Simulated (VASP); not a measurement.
# ZnSiAsN with vdW-DF-cx: from relaxation to properties, part 4 of 4

Wanted: the relaxed cell of ZnSiAsN and its properties. The cell is invented: it takes the structure of a Materials Project entry for ZnSiAs2 (space group 160 there), with some of its atoms replaced by other elements, volume scaled by an estimate. It may not be a known or stable phase. The atoms of the start are displaced at random from the sites of a R3m cell.

VASP 6.6.1; vdW-DF-cx; plane waves and PAW (As, Zn, Si, N); invented cell.

So far, gap on the k-mesh (eV): step 3 (full relaxation (vdW-DF-cx)) 0.647; step 4 (density, ELF and potential (vdW-DF-cx)) 0.647; step 6 (total and projected DOS (vdW-DF-cx)) 0.649.

### 7. Independent-particle dielectric function (vdW-DF-cx)

LOPTICS sums transitions from filled to empty bands. NBANDS is raised for it.

INCAR

```
SYSTEM = ZnSiAsN
PREC = Accurate
ENCUT = 520
EDIFF = 1E-06
NELM = 100
ISMEAR = 0
SIGMA = 0.05
LREAL = .FALSE.
ALGO = Normal
GGA = CX
AGGAC = 0
LUSE_VDW = .TRUE.
LASPH = .TRUE.
NBANDS = 45
LORBIT = 11
LWAVE = .FALSE.
LCHARG = .FALSE.
KPAR = 2
LOPTICS = .TRUE.
NEDOS = 1500
CSHIFT = 0.1
```

POSCAR

```
ZnSiAsN
1.0
    3.0669117700     -1.7709199100      0.0000000000
    3.0669117700      1.7709199100      0.0000000000
   -2.0522288400      0.0000000000      5.8891471700
As Zn Si N
1 1 1 1
Direct
    0.5006410850      0.5006410850      0.4999163890
    0.6427603320      0.6427603320      0.9304868180
    0.1024551410      0.1024551410      0.3061597380
    0.0047254170      0.0047254170      0.0155540540
```

KPOINTS

```
Automatic mesh
0
Gamma
10 10 5
0 0 0
```

The projector-augmented-wave data sets are As, Zn, Si and N (PBE family, release 64).

Started as:

```bash
$ mpirun -np 2 vasp_std
```

Output:

```text
[... set-up lines as in an earlier step ...]
 entering main loop
       N       E                     dE             d eps       ncg     rms          rms(c)
DAV:   1     0.163872174990E+03    0.16387E+03   -0.95574E+03 13057   0.624E+02
DAV:   2     0.356663705259E+01   -0.16031E+03   -0.13773E+03 13158   0.177E+02
DAV:   3    -0.157035850970E+02   -0.19270E+02   -0.18600E+02 15021   0.543E+01
DAV:   4    -0.161089803853E+02   -0.40540E+00   -0.40460E+00 15052   0.808E+00
DAV:   5    -0.161104670817E+02   -0.14867E-02   -0.14866E-02 14885   0.486E-01    0.107E+01
DAV:   6    -0.137898000486E+02    0.23207E+01   -0.24674E+00 17811   0.253E+01    0.629E+00
DAV:   7    -0.136895397194E+02    0.10026E+00   -0.75780E-01 14454   0.453E+00    0.349E+00
DAV:   8    -0.136564207050E+02    0.33119E-01   -0.14389E-01 15489   0.206E+00    0.612E-01
DAV:   9    -0.136565081070E+02   -0.87402E-04   -0.14400E-02 14738   0.575E-01    0.275E-01
DAV:  10    -0.136565996073E+02   -0.91500E-04   -0.11861E-03 14761   0.167E-01    0.128E-01
DAV:  11    -0.136567408055E+02   -0.14120E-03   -0.19627E-04 14446   0.846E-02    0.416E-02
DAV:  12    -0.136567505452E+02   -0.97397E-05   -0.26120E-05 14901   0.289E-02    0.166E-02
DAV:  13    -0.136567564614E+02   -0.59162E-05   -0.81832E-06 14186   0.152E-02    0.483E-03
DAV:  14    -0.136567564932E+02   -0.31837E-07   -0.60494E-07 12746   0.474E-03
   1 F= -.13656756E+02 E0= -.13656756E+02  d E =-.122090E-12
 optical routines
 imaginary and real dielectric function
 recalculating local potential from charge density
 direction            1
 direction            2
 direction            3
```

Run time: 4.6 min. Hardware: 2 MPI ranks of AMD EPYC 7R43, shared host; peak memory 1.6 GiB.

From OUTCAR (step 7):

```text
   k-points           NKPTS =    141   k-points in BZ     NKDIM =    141   number of bands    NBANDS=     45

   NELECT =      26.0000    total number of electrons

 E-fermi :   4.6932

 k-point     1 :       0.0000    0.0000    0.0000
  band No.  band energies     occupation
    ...
      9       2.8429      2.00000
     10       2.8551      2.00000
     11       2.8592      2.00000
     12       4.4655      2.00000
     13       4.4664      2.00000
     14       5.1156      0.00000
     15       7.4262      0.00000
     16       8.4865      0.00000
     17       8.4898      0.00000
     18      11.3947      0.00000
    ...

  Total       -0.0208483     -0.0237490      0.0254634      0.0000000      0.0000000      0.0015622
  in kB       -0.5221545     -0.5948039      0.6377411      0.0000000      0.0000000      0.0391255
  external PRESSURE =      -0.1597391 kB  Pullay stress =       0.0000000 kB

 POSITION                                       TOTAL-FORCE (eV/Angst)
 -----------------------------------------------------------------------------------
      2.04490      0.00000      2.94408        -0.004849      0.000000      0.015464
      2.03301      0.00000      5.47977         0.006338      0.000000      0.002268
      0.00013      0.00000      1.80302        -0.003461      0.000000     -0.020611
     -0.00294      0.00000      0.09160         0.001972      0.000000      0.002878
 -----------------------------------------------------------------------------------
    total drift:                               -0.000232     -0.000000      0.000035

  FREE ENERGIE OF THE ION-ELECTRON SYSTEM (eV)
  ---------------------------------------------------
  free  energy   TOTEN  =       -13.6567564932 eV

  energy  without entropy=      -13.6567564932  energy(sigma->0) =      -13.65675649

Total vdW correction in eV:      4.6889879

Total vdW correction in eV:      4.6889879

 plasma frequency squared (from intraband transitions) (eV^2)
  --------------------------------------------------------------------------------------
       0.000       0.000       0.000
       0.000       0.000       0.000
       0.000       0.000       0.000

[... 6 parts as in an earlier step ...]

[... 10 further parts left out ...]
```

With so small a gap the low-energy part of the spectrum hangs on the few k-points near the gap and is not converged. These are independent-particle spectra without excitons or local fields, and fine structure depends on the mesh and on CSHIFT.

Numbers from this step:

```yaml
bands: 45
irreducible_k_points: 141
fermi_energy: 4.693 eV
pressure: -0.01597 GPa
gap_on_the_k_mesh: 0.6492 eV
least_direct_gap_on_the_k_mesh: 0.6492 eV
```

The imaginary dielectric function has structure finer than the step of the table below, so its rows give means over 1 eV, whole bins alone (the curve runs from 0 to 25.0 eV). Peaks (eV: height): xx 3.1: 14.4, 4.6: 18.7; yy 3.2: 13.4, 4.6: 19.1; zz 5.0: 19.8.

Table of imaginary dielectric function by photon energy; means over each step:

```tsv
photon energy (eV)	xx	yy	zz
1	0.782	0.852	0.0974
2	1.33	1.22	0.980
3	10.2	10.3	4.12
4	13.0	12.8	10.4
5	13.3	13.4	16.0
6	8.00	8.05	10.5
7	6.00	5.91	7.90
8	4.86	4.88	5.79
9	3.79	3.82	4.92
10	2.67	2.69	2.22
11	2.12	2.11	1.42
12	1.55	1.54	1.06
13	1.07	1.08	0.850
14	0.832	0.824	0.670
15	0.584	0.590	0.529
16	0.480	0.478	0.440
17	0.429	0.425	0.451
18	0.329	0.331	0.367
19	0.280	0.278	0.313
20	0.259	0.261	0.268
21	0.228	0.227	0.252
22	0.231	0.229	0.218
23	0.227	0.230	0.254
24	0.221	0.220	0.250
```

Real dielectric function against photon energy:

```tsv
photon energy (eV)	xx	yy	zz
0.0	10.8	10.8	9.06
0.5	11.4	11.4	9.16
1.0	10.6	10.6	9.48
1.5	11.5	11.1	10.1
2.0	12.9	13.0	11.6
2.5	16.9	17.2	12.0
3.0	16.0	15.4	13.0
3.5	10.0	9.36	13.3
4.0	8.95	8.66	12.8
4.5	5.87	6.41	10.3
5.0	-0.943	-0.984	4.42
5.5	-1.77	-1.80	-0.335
6.0	-0.956	-0.842	-0.531
6.5	-1.93	-2.36	-0.870
7.0	-1.46	-1.52	-3.66
7.5	-1.73	-1.49	-2.36
8.0	-1.44	-1.50	-1.93
8.5	-2.07	-1.91	-2.21
9.0	-2.12	-2.05	-3.62
9.5	-2.13	-2.11	-3.84
10.0	-1.57	-1.48	-3.18
10.5	-1.68	-1.81	-2.37
11.0	-1.68	-1.61	-1.93
11.5	-1.50	-1.50	-1.69
12.0	-1.39	-1.37	-1.41
12.5	-1.32	-1.31	-1.16
13.0	-1.05	-1.04	-1.08
13.5	-0.922	-0.930	-0.860
14.0	-0.854	-0.842	-0.718
14.5	-0.719	-0.719	-0.599
15.0	-0.558	-0.555	-0.481
15.5	-0.400	-0.424	-0.350
16.0	-0.339	-0.340	-0.248
16.5	-0.217	-0.217	-0.117
17.0	-0.182	-0.172	-0.0745
17.5	-0.126	-0.111	-0.0652
18.0	-0.0337	-0.0337	-0.0242
18.5	0.0279	0.0308	0.0591
19.0	0.0946	0.0902	0.0875
19.5	0.162	0.163	0.143
20.0	0.166	0.168	0.177
20.5	0.231	0.233	0.243
21.0	0.306	0.302	0.308
21.5	0.323	0.326	0.301
22.0	0.362	0.360	0.348
22.5	0.384	0.388	0.419
23.0	0.400	0.406	0.415
23.5	0.438	0.430	0.436
24.0	0.434	0.438	0.421
24.5	0.464	0.461	0.422
```

The mean of ε2 over directions passes 5 % of its top at 0.60 eV, against a least direct gap of 0.65 eV on this mesh; what lies under the gap is the tail of the broadening by CSHIFT.

### 8. Self-consistent run (vdW-DF-cx), changed input

A single point gives energy, forces and stress at these settings. Some settings are moved from the usual, to see what they do.

INCAR

```
SYSTEM = ZnSiAsN
PREC = Accurate
ENCUT = 800
EDIFF = 1E-06
NELM = 100
ISMEAR = 0
SIGMA = 0.05
LREAL = .FALSE.
ALGO = Normal
GGA = CX
AGGAC = 0
LUSE_VDW = .TRUE.
LASPH = .TRUE.
NBANDS = 19
LORBIT = 11
LWAVE = .FALSE.
LCHARG = .FALSE.
KPAR = 2
ISIF = 2
```

POSCAR is that of step 7.

KPOINTS

```
Automatic mesh
0
Gamma
7 7 4
0 0 0
```

Started as:

```bash
$ mpirun -np 2 vasp_std
```

Output:

```text
[... set-up lines as in an earlier step ...]
 entering main loop
       N       E                     dE             d eps       ncg     rms          rms(c)
DAV:   1     0.179507750019E+03    0.17951E+03   -0.15425E+04  2280   0.204E+03
DAV:   2     0.407412115245E+01   -0.17543E+03   -0.16782E+03  2315   0.385E+02
DAV:   3    -0.155056938073E+02   -0.19580E+02   -0.19260E+02  2834   0.121E+02
DAV:   4    -0.161073538700E+02   -0.60166E+00   -0.59962E+00  2749   0.189E+01
DAV:   5    -0.161134429524E+02   -0.60891E-02   -0.60870E-02  2781   0.206E+00    0.107E+01
DAV:   6    -0.135774281174E+02    0.25360E+01   -0.83197E+00  3863   0.622E+01    0.603E+00
DAV:   7    -0.137002156280E+02   -0.12279E+00   -0.26126E+00  2373   0.134E+01    0.364E+00
DAV:   8    -0.136908460021E+02    0.93696E-02   -0.69547E-01  3062   0.660E+00    0.136E+00
DAV:   9    -0.136525012130E+02    0.38345E-01   -0.23114E-01  3185   0.510E+00    0.348E-01
DAV:  10    -0.136553165984E+02   -0.28154E-02   -0.31483E-02  2436   0.120E+00    0.205E-01
DAV:  11    -0.136553320575E+02   -0.15459E-04   -0.25225E-03  3051   0.584E-01    0.665E-02
DAV:  12    -0.136553009612E+02    0.31096E-04   -0.44391E-04  3045   0.277E-01    0.313E-02
DAV:  13    -0.136553178013E+02   -0.16840E-04   -0.67347E-05  2448   0.714E-02    0.902E-03
DAV:  14    -0.136553171332E+02    0.66805E-06   -0.91223E-06  3130   0.502E-02
   1 F= -.13655317E+02 E0= -.13655317E+02  d E =-.239899E-16
```

It took 3.2 min on 2 MPI ranks; peak memory 1.5 GiB; 6.3 min of CPU time.

From OUTCAR (step 8):

```text
   k-points           NKPTS =     60   k-points in BZ     NKDIM =     60   number of bands    NBANDS=     19

   ENCUT  =  800.0 eV  58.80 Ry    7.67 a.u.   8.17  8.17 14.38*2*pi/ulx,y,z

   NELECT =      26.0000    total number of electrons

 E-fermi :   4.7430

 k-point     1 :       0.0000    0.0000    0.0000
  band No.  band energies     occupation
    ...
      9       2.8441      2.00000
     10       2.8553      2.00000
     11       2.8594      2.00000
     12       4.4681      2.00000
     13       4.4690      2.00000
     14       5.1166      0.00000
     15       7.4288      0.00000
     16       8.4878      0.00000
     17       8.4911      0.00000
     18      11.3945      0.00000
    ...

Total vdW correction in eV:      4.6895399

  Total       -0.0098622     -0.0128271      0.0039264      0.0000000      0.0000000      0.0011380
  in kB       -0.2470016     -0.3212596      0.0983374      0.0000000      0.0000000      0.0285027
  external PRESSURE =      -0.1566413 kB  Pullay stress =       0.0000000 kB

 POSITION                                       TOTAL-FORCE (eV/Angst)
 -----------------------------------------------------------------------------------
      2.04490      0.00000      2.94408        -0.005086      0.000000      0.003906
      2.03301      0.00000      5.47977         0.006885      0.000000      0.001718
      0.00013      0.00000      1.80302        -0.003627      0.000000     -0.001756
     -0.00294      0.00000      0.09160         0.001828      0.000000     -0.003868
 -----------------------------------------------------------------------------------
    total drift:                                0.000211      0.000000      0.000878

  FREE ENERGIE OF THE ION-ELECTRON SYSTEM (eV)
  ---------------------------------------------------
  free  energy   TOTEN  =       -13.6553171332 eV

  energy  without entropy=      -13.6553171332  energy(sigma->0) =      -13.65531713

Total vdW correction in eV:      4.6895970

[... 4 parts as in an earlier step ...]

[... 11 further parts left out ...]
```

This step gave:

| Quantity | Value |
| --- | --- |
| bands | 19 |
| irreducible k-points | 60 |
| Fermi energy | 4.743 eV |
| pressure | -0.01566 GPa |
| gap on the k-mesh | 0.6476 eV |
| least direct gap on the k-mesh | 0.6476 eV |

Against the sound run “Density, ELF and potential (vdW-DF-cx)”, the energy at zero smearing moves by -1.7 meV an atom, the pressure by -0.01 GPa and the gap by +0.00 eV.

### 9. What came out

| Quantity | Value |
| --- | --- |
| relaxed volume | 15.99 Å³/atom |
| relaxed conventional cell a, b, c | 3.541, 3.541, 17.667 Å; angles 90.0, 90.0, 120.0° |
| space group after relaxing, within 0.02 Å (lengths above averaged to it) | R3m (No. 160) |
| band gap | 0.647 eV, direct |
| gap among the points of the DOS mesh alone, an upper bound | 0.649 eV |
| strongest peak of ε2, mean over directions | 4.60 eV |

What this shows: With vdW-DF-cx, ZnSiAsN relaxes to 15.99 Å³/atom in space group R3m and has a direct gap of 0.647 eV. Band structure (vdW-DF-cx): The path shows a direct gap of 0.65 eV (valence top at Γ, conduction bottom at Γ). Semilocal functionals usually underestimate gaps. Spin-orbit coupling is left out; it would split some degenerate bands. No search among competing phases was made. All values are for a static lattice at zero temperature.

[Lines on the potential files, build, host, timing and source positions are cut from VASP's logs without a mark.]

[Logs are printed without paths, hosts, clocks, repeated set-up lines and the standing remarks that a program may print on its own settings, such as how far it seeks lower states.]

[Hosts, paths, dates, database ids (printed as entryN), source tags and the programs' standing remarks are cut or masked in the printed files.]

[A measured line is paired with the nearest computed mode of its activity, which favours agreement.]

[In band tables of VASP the shares of atoms and orbitals are scaled to a sum of 1 inside the atoms' spheres.]
